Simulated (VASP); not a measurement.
# Ta5Si3N (P6_3/mcm) in VASP: single point with r2SCAN

Aim: the single point of Ta5Si3N with r2SCAN.

Program: VASP 6.6.1. These are calculated values, not measurements. Logs are shortened: lines on timing, memory, paths and dates and some standing lists are left out, and cuts for length are marked.

**1. The cell of the first run**

The structure is hexagonal, space group P6_3/mcm (No. 193). Conventional cell: a = 7.372 Å, b = 7.372 Å, c = 5.306 Å, α = 90.00°, β = 90.00°, γ = 120.00°. Ta (site symmetry m2m) has 2 N at 2.19 Å and 5 Si at 2.60 to 2.93 Å and 10 Ta at 3.02 to 3.17 Å within 3.2 Å. Within 3.4 Å of Ta (site symmetry 32) lie 6 Si at 2.60 Å and 8 Ta at 2.65 to 3.17 Å. Within 3.4 Å of Si (site symmetry m2m) lie 9 Ta at 2.60 to 2.93 Å and 2 Si at 3.00 Å and 2 N at 3.27 Å. N (site symmetry -3m) has 6 Ta at 2.19 Å and 2 N at 2.65 Å within 2.9 Å.

**2. Single point, r2SCAN (13.88 Å³/atom)**

Contents of POSCAR:

```
Ta5Si3N
1.0
    7.3723885563      0.0000000000      0.0000000000
   -3.6861942781      6.3846757764      0.0000000000
    0.0000000000      0.0000000000      5.3063935123
Ta Si N
10 6 2
Direct
    0.0000000000      0.7638355647      0.2500000000
    0.0000000000      0.2361644353      0.7500000000
    0.2361644353      0.2361644353      0.2500000000
    0.7638355647      0.7638355647      0.7500000000
    0.7638355647      0.0000000000      0.2500000000
    0.2361644353      0.0000000000      0.7500000000
    0.6666666667      0.3333333333      0.0000000000
    0.3333333333      0.6666666667      0.0000000000
    0.3333333333      0.6666666667      0.5000000000
    0.6666666667      0.3333333333      0.5000000000
    0.0000000000      0.4051867913      0.2500000000
    0.0000000000      0.5948132087      0.7500000000
    0.5948132087      0.5948132087      0.2500000000
    0.4051867913      0.4051867913      0.7500000000
    0.4051867913      0.0000000000      0.2500000000
    0.5948132087      0.0000000000      0.7500000000
    0.0000000000      0.0000000000      0.0000000000
    0.0000000000      0.0000000000      0.5000000000
```

Contents of INCAR.step1:

```
  ALGO = Normal
  EDIFF = 1E-4
  ENCUT = 520
  GGA = PE
  ISMEAR = 0
  LASPH = T
  LCHARG = F
  LREAL = Auto
  LWAVE = T
  NBANDS = 87
  NELM = 100
  PREC = Accurate
  SIGMA = 0.1
```

Contents of INCAR.step2:

```
  ALGO = Normal
  EDIFF = 1E-6
  ENCUT = 520
  ISIF = 2
  ISMEAR = 0
  ISTART = 1
  LASPH = T
  LCHARG = F
  LMIXTAU = T
  LREAL = Auto
  LWAVE = F
  METAGGA = R2SCAN
  NBANDS = 87
  NELM = 100
  PREC = Accurate
  SIGMA = 0.1
```

Contents of KPOINTS:

```
k-points
0
Gamma
  6 6 8
```

Potentials or basis: VASP PAW PBE potentials, release 64 (Ta_pv, Si, N).

On the command line:

```bash
$ cat potpaw_PBE.64/Ta_pv/POTCAR potpaw_PBE.64/Si/POTCAR potpaw_PBE.64/N/POTCAR > POTCAR
$ cp INCAR.step1 INCAR
$ mpirun -np 1 vasp_std > vasp.out
$ cp INCAR.step2 INCAR
$ mpirun -np 1 vasp_std > vasp.out
```

OUTCAR:

```text
EDIFF = 1E-6
   ENCUT = 520
   ISIF = 2
   ISMEAR = 0
   ISTART = 1
   LASPH = T
   LREAL = Auto
   METAGGA = R2SCAN
   NELM = 100
   PREC = Accurate

 ion  position               nearest neighbor table
   1  0.000  0.764  0.250-  17 2.19  18 2.19  13 2.60  15 2.60  11 2.64  12 2.93  12 2.93   5 3.02
                             3 3.02   4 3.17   4 3.17   6 3.17   6 3.17   9 3.17   8 3.17  10 3.17
   2  0.000  0.236  0.750-  17 2.19  18 2.19  14 2.60  16 2.60  12 2.64  11 2.93  11 2.93   6 3.02
                             4 3.02   3 3.17   3 3.17   5 3.17   5 3.17  10 3.17   7 3.17   8 3.17
   3  0.236  0.236  0.250-  17 2.19  18 2.19  11 2.60  15 2.60  13 2.64  14 2.93  14 2.93   5 3.02
                             1 3.02   2 3.17   2 3.17   6 3.17   6 3.17  10 3.17   7 3.17   8 3.17
   4  0.764  0.764  0.750-  17 2.19  18 2.19  12 2.60  16 2.60  14 2.64  13 2.93  13 2.93   6 3.02
                             2 3.02   1 3.17   1 3.17   5 3.17   5 3.17   9 3.17   8 3.17  10 3.17
   5  0.764  0.000  0.250-  17 2.19  18 2.19  13 2.60  11 2.60  15 2.64  16 2.93  16 2.93   1 3.02
                             3 3.02   4 3.17   4 3.17   2 3.17   2 3.17  10 3.17   7 3.17   8 3.17
   6  0.236  0.000  0.750-  17 2.19  18 2.19  14 2.60  12 2.60  16 2.64  15 2.93  15 2.93   2 3.02
                             4 3.02   3 3.17   3 3.17   1 3.17   1 3.17   9 3.17   8 3.17  10 3.17
   7  0.667  0.333  0.000-  11 2.60  16 2.60  12 2.60  15 2.60  14 2.60  13 2.60  10 2.65  10 2.65
                             2 3.17   5 3.17   6 3.17   1 3.17   3 3.17   4 3.17
   8  0.333  0.667  0.000-  12 2.60  15 2.60  11 2.60  16 2.60  13 2.60  14 2.60   9 2.65   9 2.65
                             1 3.17   6 3.17   5 3.17   2 3.17   4 3.17   3 3.17
   9  0.333  0.667  0.500-  12 2.60  15 2.60  11 2.60  16 2.60  13 2.60  14 2.60   8 2.65   8 2.65
                             1 3.17   6 3.17   5 3.17   2 3.17   4 3.17   3 3.17
  10  0.667  0.333  0.500-  11 2.60  16 2.60  12 2.60  15 2.60  14 2.60  13 2.60   7 2.65   7 2.65
                             2 3.17   5 3.17   6 3.17   1 3.17   3 3.17   4 3.17
  11  0.000  0.405  0.250-   3 2.60   5 2.60   7 2.60  10 2.60   9 2.60   8 2.60   1 2.64   2 2.93
                             2 2.93  12 3.00  12 3.00
  12  0.000  0.595  0.750-   4 2.60   6 2.60   8 2.60   9 2.60   7 2.60  10 2.60   2 2.64   1 2.93
                             1 2.93  11 3.00  11 3.00
  13  0.595  0.595  0.250-   1 2.60   5 2.60   8 2.60   9 2.60   7 2.60  10 2.60   3 2.64   4 2.93
                             4 2.93  14 3.00  14 3.00
  14  0.405  0.405  0.750-   2 2.60   6 2.60   7 2.60  10 2.60   9 2.60   8 2.60   4 2.64   3 2.93
                             3 2.93  13 3.00  13 3.00
  15  0.405  0.000  0.250-   3 2.60   1 2.60   8 2.60   9 2.60   7 2.60  10 2.60   5 2.64   6 2.93
                             6 2.93  16 3.00  16 3.00
  16  0.595  0.000  0.750-   4 2.60   2 2.60   7 2.60  10 2.60   9 2.60   8 2.60   6 2.64   5 2.93
                             5 2.93  15 3.00  15 3.00
  17  0.000  0.000  0.000-   5 2.19   6 2.19   1 2.19   2 2.19   3 2.19   4 2.19
  18  0.000  0.000  0.500-   5 2.19   6 2.19   1 2.19   2 2.19   3 2.19   4 2.19

  LATTYP: Found a hexagonal cell.
 ALAT       =     7.3723885563
 C/A-ratio  =     0.7197658495

  Lattice vectors:

 A1 = (   7.3723885563,   0.0000000000,   0.0000000000)
 A2 = (  -3.6861942781,   6.3846757764,   0.0000000000)
 A3 = (   0.0000000000,   0.0000000000,   5.3063935123)

Analysis of symmetry for initial positions (statically):
=====================================================================
 Subroutine PRICEL returns:
 Original cell was already a primitive cell.

 Routine SETGRP: Setting up the symmetry group for a
 hexagonal supercell.

 Subroutine GETGRP returns: Found 24 space group operations
 (whereof 12 operations were pure point group operations)
 out of a pool of 24 trial point group operations.

The static configuration has the point symmetry D_3d.
 The point group associated with its full space group is D_6h.

Analysis of symmetry for dynamics (positions and initial velocities):
=====================================================================
 Subroutine PRICEL returns:
 Original cell was already a primitive cell.

 Routine SETGRP: Setting up the symmetry group for a
 hexagonal supercell.

 Subroutine GETGRP returns: Found 24 space group operations
 (whereof 12 operations were pure point group operations)
 out of a pool of 24 trial point group operations.

The dynamic configuration has the point symmetry D_3d.
 The point group associated with its full space group is D_6h.

 Subroutine INISYM returns: Found 24 space group operations
 (whereof 12 operations are pure point group operations),
 and found     1 'primitive' translations

----------------------------------------------------------------------------------------

                                     Primitive cell

  volume of cell :     249.7736

  direct lattice vectors                    reciprocal lattice vectors
     7.372388556  0.000000000  0.000000000     0.135641250  0.078312512  0.000000000
    -3.686194278  6.384675776  0.000000000     0.000000000  0.156625025  0.000000000
     0.000000000  0.000000000  5.306393512     0.000000000  0.000000000  0.188451911

  length of vectors
     7.372388556  7.372388556  5.306393512     0.156625025  0.156625025  0.188451911

  position of ions in fractional coordinates (direct lattice)
     1.000000000  0.763835565  0.250000000
     1.000000000  0.236164435  0.750000000
     0.236164435  0.236164435  0.250000000
     0.763835565  0.763835565  0.750000000
     0.763835565  0.000000000  0.250000000
     0.236164435  0.000000000  0.750000000
[... 10 lines left out ...]
     0.000000000  0.000000000  0.000000000
     0.000000000  0.000000000  0.500000000

  ion indices of the primitive-cell ions
   primitive index   ion index
                 1           1
                 2           2
                 3           3
                 4           4
                 5           5
                 6           6
[... 10 lines left out ...]
                17          17
                18          18

----------------------------------------------------------------------------------------

 KPOINTS: k-points

Automatic generation of k-mesh.
 Grid dimensions read from file:
 generate k-points for:    6    6    8

 Generating k-lattice:

  Cartesian coordinates                     Fractional coordinates (reciprocal lattice)
     0.022606875  0.013052085  0.000000000     0.166666667 -0.000000000  0.000000000
     0.000000000  0.026104171  0.000000000     0.000000000  0.166666667  0.000000000
     0.000000000  0.000000000  0.023556489     0.000000000  0.000000000  0.125000000

  Length of vectors
     0.026104171  0.026104171  0.023556489

  Shift w.r.t. Gamma in fractional coordinates (k-lattice)
     0.000000000  0.000000000  0.000000000

 Subroutine IBZKPT returns following result:
 ===========================================

 Found     35 irreducible k-points:

 Following reciprocal coordinates:
            Coordinates               Weight
  0.000000  0.000000  0.000000      1.000000
  0.166667  0.000000  0.000000      6.000000
  0.333333  0.000000  0.000000      6.000000
  0.500000  0.000000  0.000000      3.000000
  0.166667  0.166667  0.000000      6.000000
  0.333333  0.166667  0.000000     12.000000
[... 16 lines left out ...]
  0.166667  0.000000  0.375000     12.000000
  0.333333  0.000000  0.375000     12.000000
 [... further k-points ...]
   k-points           NKPTS =     35   k-points in BZ     NKDIM =     35   number of bands    NBANDS=     87
   number of dos      NEDOS =    301   number of ions     NIONS =     18
   total plane-waves  NPLWV = 125440
   dimension x,y,z NGX =    56 NGY =   56 NGZ =   40
   dimension x,y,z NGXF=   112 NGYF=  112 NGZF=   80
   ions per type =              10   6   2
   NGX,Y,Z   is equivalent  to a cutoff of  12.63, 12.63, 12.53 a.u.
   NGXF,Y,Z  is equivalent  to a cutoff of  25.26, 25.26, 25.06 a.u.
 SYSTEM =  unknown system
   PREC   = accura    normal or accurate (medium, high low for compatibility)
   ISTART =      1    job   : 0-new  1-cont  2-samecut
   ICHARG =      0    charge: 1-file 2-atom 10-const
   ISPIN  =      1    spin polarized calculation?
   LNONCOLLINEAR =      F non collinear calculations
   LSORBIT =      F    spin-orbit coupling
   LASPH  =      T    aspherical Exc in radial PAW
   ENCUT  =  520.0 eV  38.22 Ry    6.18 a.u.  13.71 13.71  9.87*2*pi/ulx,y,z
   NELM   =    100;   NELMIN=  2; NELMDL=  0     # of ELM steps
   EDIFF  = 0.1E-05   stopping-criterion for ELM
   LREAL  =      T    real-space projection
   EDIFFG = 0.1E-04   stopping-criterion for IOM
   NSW    =      0    number of steps for IOM
   IBRION =     -1    ionic relax: 0-MD 1-quasi-New 2-CG
   NFREE  =      0    steps in history (QN), initial steepest desc. (CG)
   ISIF   =      2    stress and relaxation
   ISYM   =      2    0-nonsym 1-usesym 2-fastsym
   POTIM  = 0.5000    time-step for ionic-motion
   TEBEG  =    0.0;   TEEND  =   0.0 temperature during run
   PSTRESS=    0.0 pullay stress
   NELECT =     144.0000    total number of electrons
   NUPDOWN=      -1.0000    fix difference up-down
   EMIN   =  10.00;   EMAX   =-10.00  energy-range for DOS
   EFERMI =   0.00;   METHOD = LEGACY
   ISMEAR =     0;   SIGMA  =   0.10  broadening in eV -4-tet -1-fermi 0-gaus
   EFERMI_NEDOS =   21; number of points for ismear=-14 and -15
   IALGO  =     38    algorithm
   IMIX   =      4    mixing-type and parameters
     AMIX     =   0.40;   BMIX     =  1.00
     AMIX_MAG =   1.60;   BMIX_MAG =  1.00
  volume/ion in A,a.u.               =      13.88        93.64
  Fermi-wavevector in a.u.,A,eV,Ry     =   1.362532  2.574813 25.259140  1.856494
  Thomas-Fermi vector in A             =   2.489014
   LORBIT       =      0    0 simple, 1 ext, 2 COOP (PROOUT), +10 PAW based schemes
   METAGGA = R2SCAN    functional components
   LHFCALC =     F    Hartree Fock is set to
   AEXX    =    0.0000 exact exchange contribution
   IVDW    =     0    specifies the selected vdW correction
   LEPSILON=     F    determine dielectric tensor
   LRPA    =     F    only Hartree local field effects (RPA)
 non-spin polarized calculation
 Gauss-broadening in eV      SIGMA  =   0.10
  energy-cutoff  :      520.00
  volume of cell :      249.77
 maximum number of plane-waves:      6755
 NGX is ok and might be reduce to    56
   NGX = 27   NGY = 27   NGZ = 19

 number of electron     143.9999989 magnetization

 Free energy of the ion-electron system (eV)
  ---------------------------------------------------
  ext. energy  EPLUGINS =         0.00000000
  ---------------------------------------------------
  free energy    TOTEN  =      -569.84952839 eV

  energy without entropy =     -569.82162032  energy(sigma->0) =     -569.83557435

 E-fermi :   8.8972     XC(G=0): -13.7801

 val. band max:        8.8909478688   @ k =   0.3333   0.1667   0.3750
 cond. band min:       8.9167311144   @ k =   0.3333   0.0000   0.0000
 fundamental gap:      0.0257832456
 Fermi energy:         8.8972288409

 k-point     1 :       0.0000    0.0000    0.0000
  band No.  band energies     occupation
      1     -27.8753      2.00000
      2     -27.8017      2.00000
      3     -27.7496      2.00000
      4     -27.6063      2.00000
      5     -27.6063      2.00000
      6     -27.5435      2.00000
[... 2077 lines left out ...]
     83      10.8195      0.00000
     84      11.2328      0.00000

 [... further k-points ...]

 [bands above 84 left out]

------------------------ aborting loop because EDIFF is reached ----------------------------------------

  FORCE on cell =-STRESS in cart. coord.  units (eV):
  Direction    XX          YY          ZZ          XY          YZ          ZX
  --------------------------------------------------------------------------------------
  -------------------------------------------------------------------------------------
  Total       13.2988225     13.2988225     13.5985004      0.0000000      0.0000000      0.0000000
  in kB       85.3055436     85.3055437     87.2278331      0.0000000      0.0000000      0.0000000
  external PRESSURE =      85.9463068 kB  Pullay stress =       0.0000000 kB

 VOLUME and BASIS-vectors are now :
 -----------------------------------------------------------------------------
  energy-cutoff  :      520.00
  volume of cell :      249.77
      direct lattice vectors                 reciprocal lattice vectors
     7.372388556  0.000000000  0.000000000     0.135641250  0.078312512  0.000000000
    -3.686194278  6.384675776  0.000000000     0.000000000  0.156625025  0.000000000
     0.000000000  0.000000000  5.306393512     0.000000000  0.000000000  0.188451911

 POSITION                                       TOTAL-FORCE (eV/Angst)
 -----------------------------------------------------------------------------------
     -2.81565      4.87684      1.32660         0.023722     -0.041087     -0.000000
     -0.87055      1.50783      3.97980        -0.023722      0.041087     -0.000000
      0.87055      1.50783      1.32660         0.023722      0.041087     -0.000000
      2.81565      4.87684      3.97980        -0.023722     -0.041087     -0.000000
      5.63129      0.00000      1.32660        -0.047444      0.000000     -0.000000
      1.74110      0.00000      3.97980         0.047444      0.000000     -0.000000
[... 10 lines left out ...]
      0.00000      0.00000      0.00000        -0.000000      0.000000     -0.000000
      0.00000      0.00000      2.65320        -0.000000      0.000000     -0.000000
 -----------------------------------------------------------------------------------
    total drift:                                0.000000     -0.000000      0.000000

  FREE ENERGIE OF THE ION-ELECTRON SYSTEM (eV)
  ---------------------------------------------------
  free  energy   TOTEN  =      -569.8495283853 eV

  energy  without entropy=     -569.8216203227  energy(sigma->0) =     -569.83557435
```

It took 67 min on 1 thread of Oxide Virtual Turin-like, shared host; peak memory 0.66 GiB.

What came out:

| Property | Result |
| --- | --- |
| Free energy | -569.8495 eV |
| Pressure | 8.6 GPa |
| Largest force | 0.047 eV/Å |
| Band gap on the k mesh | zero (bands 72 and 73 overlap by 1.94 eV) |

Forces on the atoms (eV/Å):
```
Ta   0.024 -0.041  0.000
Ta  -0.024  0.041  0.000
Ta   0.024  0.041  0.000
Ta  -0.024 -0.041  0.000
Ta  -0.047  0.000  0.000
Ta   0.047  0.000  0.000
Ta   0.000  0.000  0.000
Ta   0.000  0.000  0.000
Ta   0.000  0.000  0.000
Ta   0.000  0.000  0.000
Si   0.000  0.000  0.000
Si   0.000  0.000  0.000
Si   0.000  0.000  0.000
Si   0.000  0.000  0.000
Si   0.000  0.000  0.000
Si   0.000  0.000  0.000
N    0.000  0.000  0.000
N    0.000  0.000  0.000
```

Stress tensor (GPa, compression positive):
```
8.53 0.00 0.00
0.00 8.53 0.00
0.00 0.00 8.72
```

Caveat: the cell stands under pressure; the PAW data sets were made with another functional, which shifts forces and pressure a little; spin-orbit coupling is left out, which moves the levels of the heavy elements.

The gap in the log of VASP goes by the Fermi energy; the results here count the filled bands.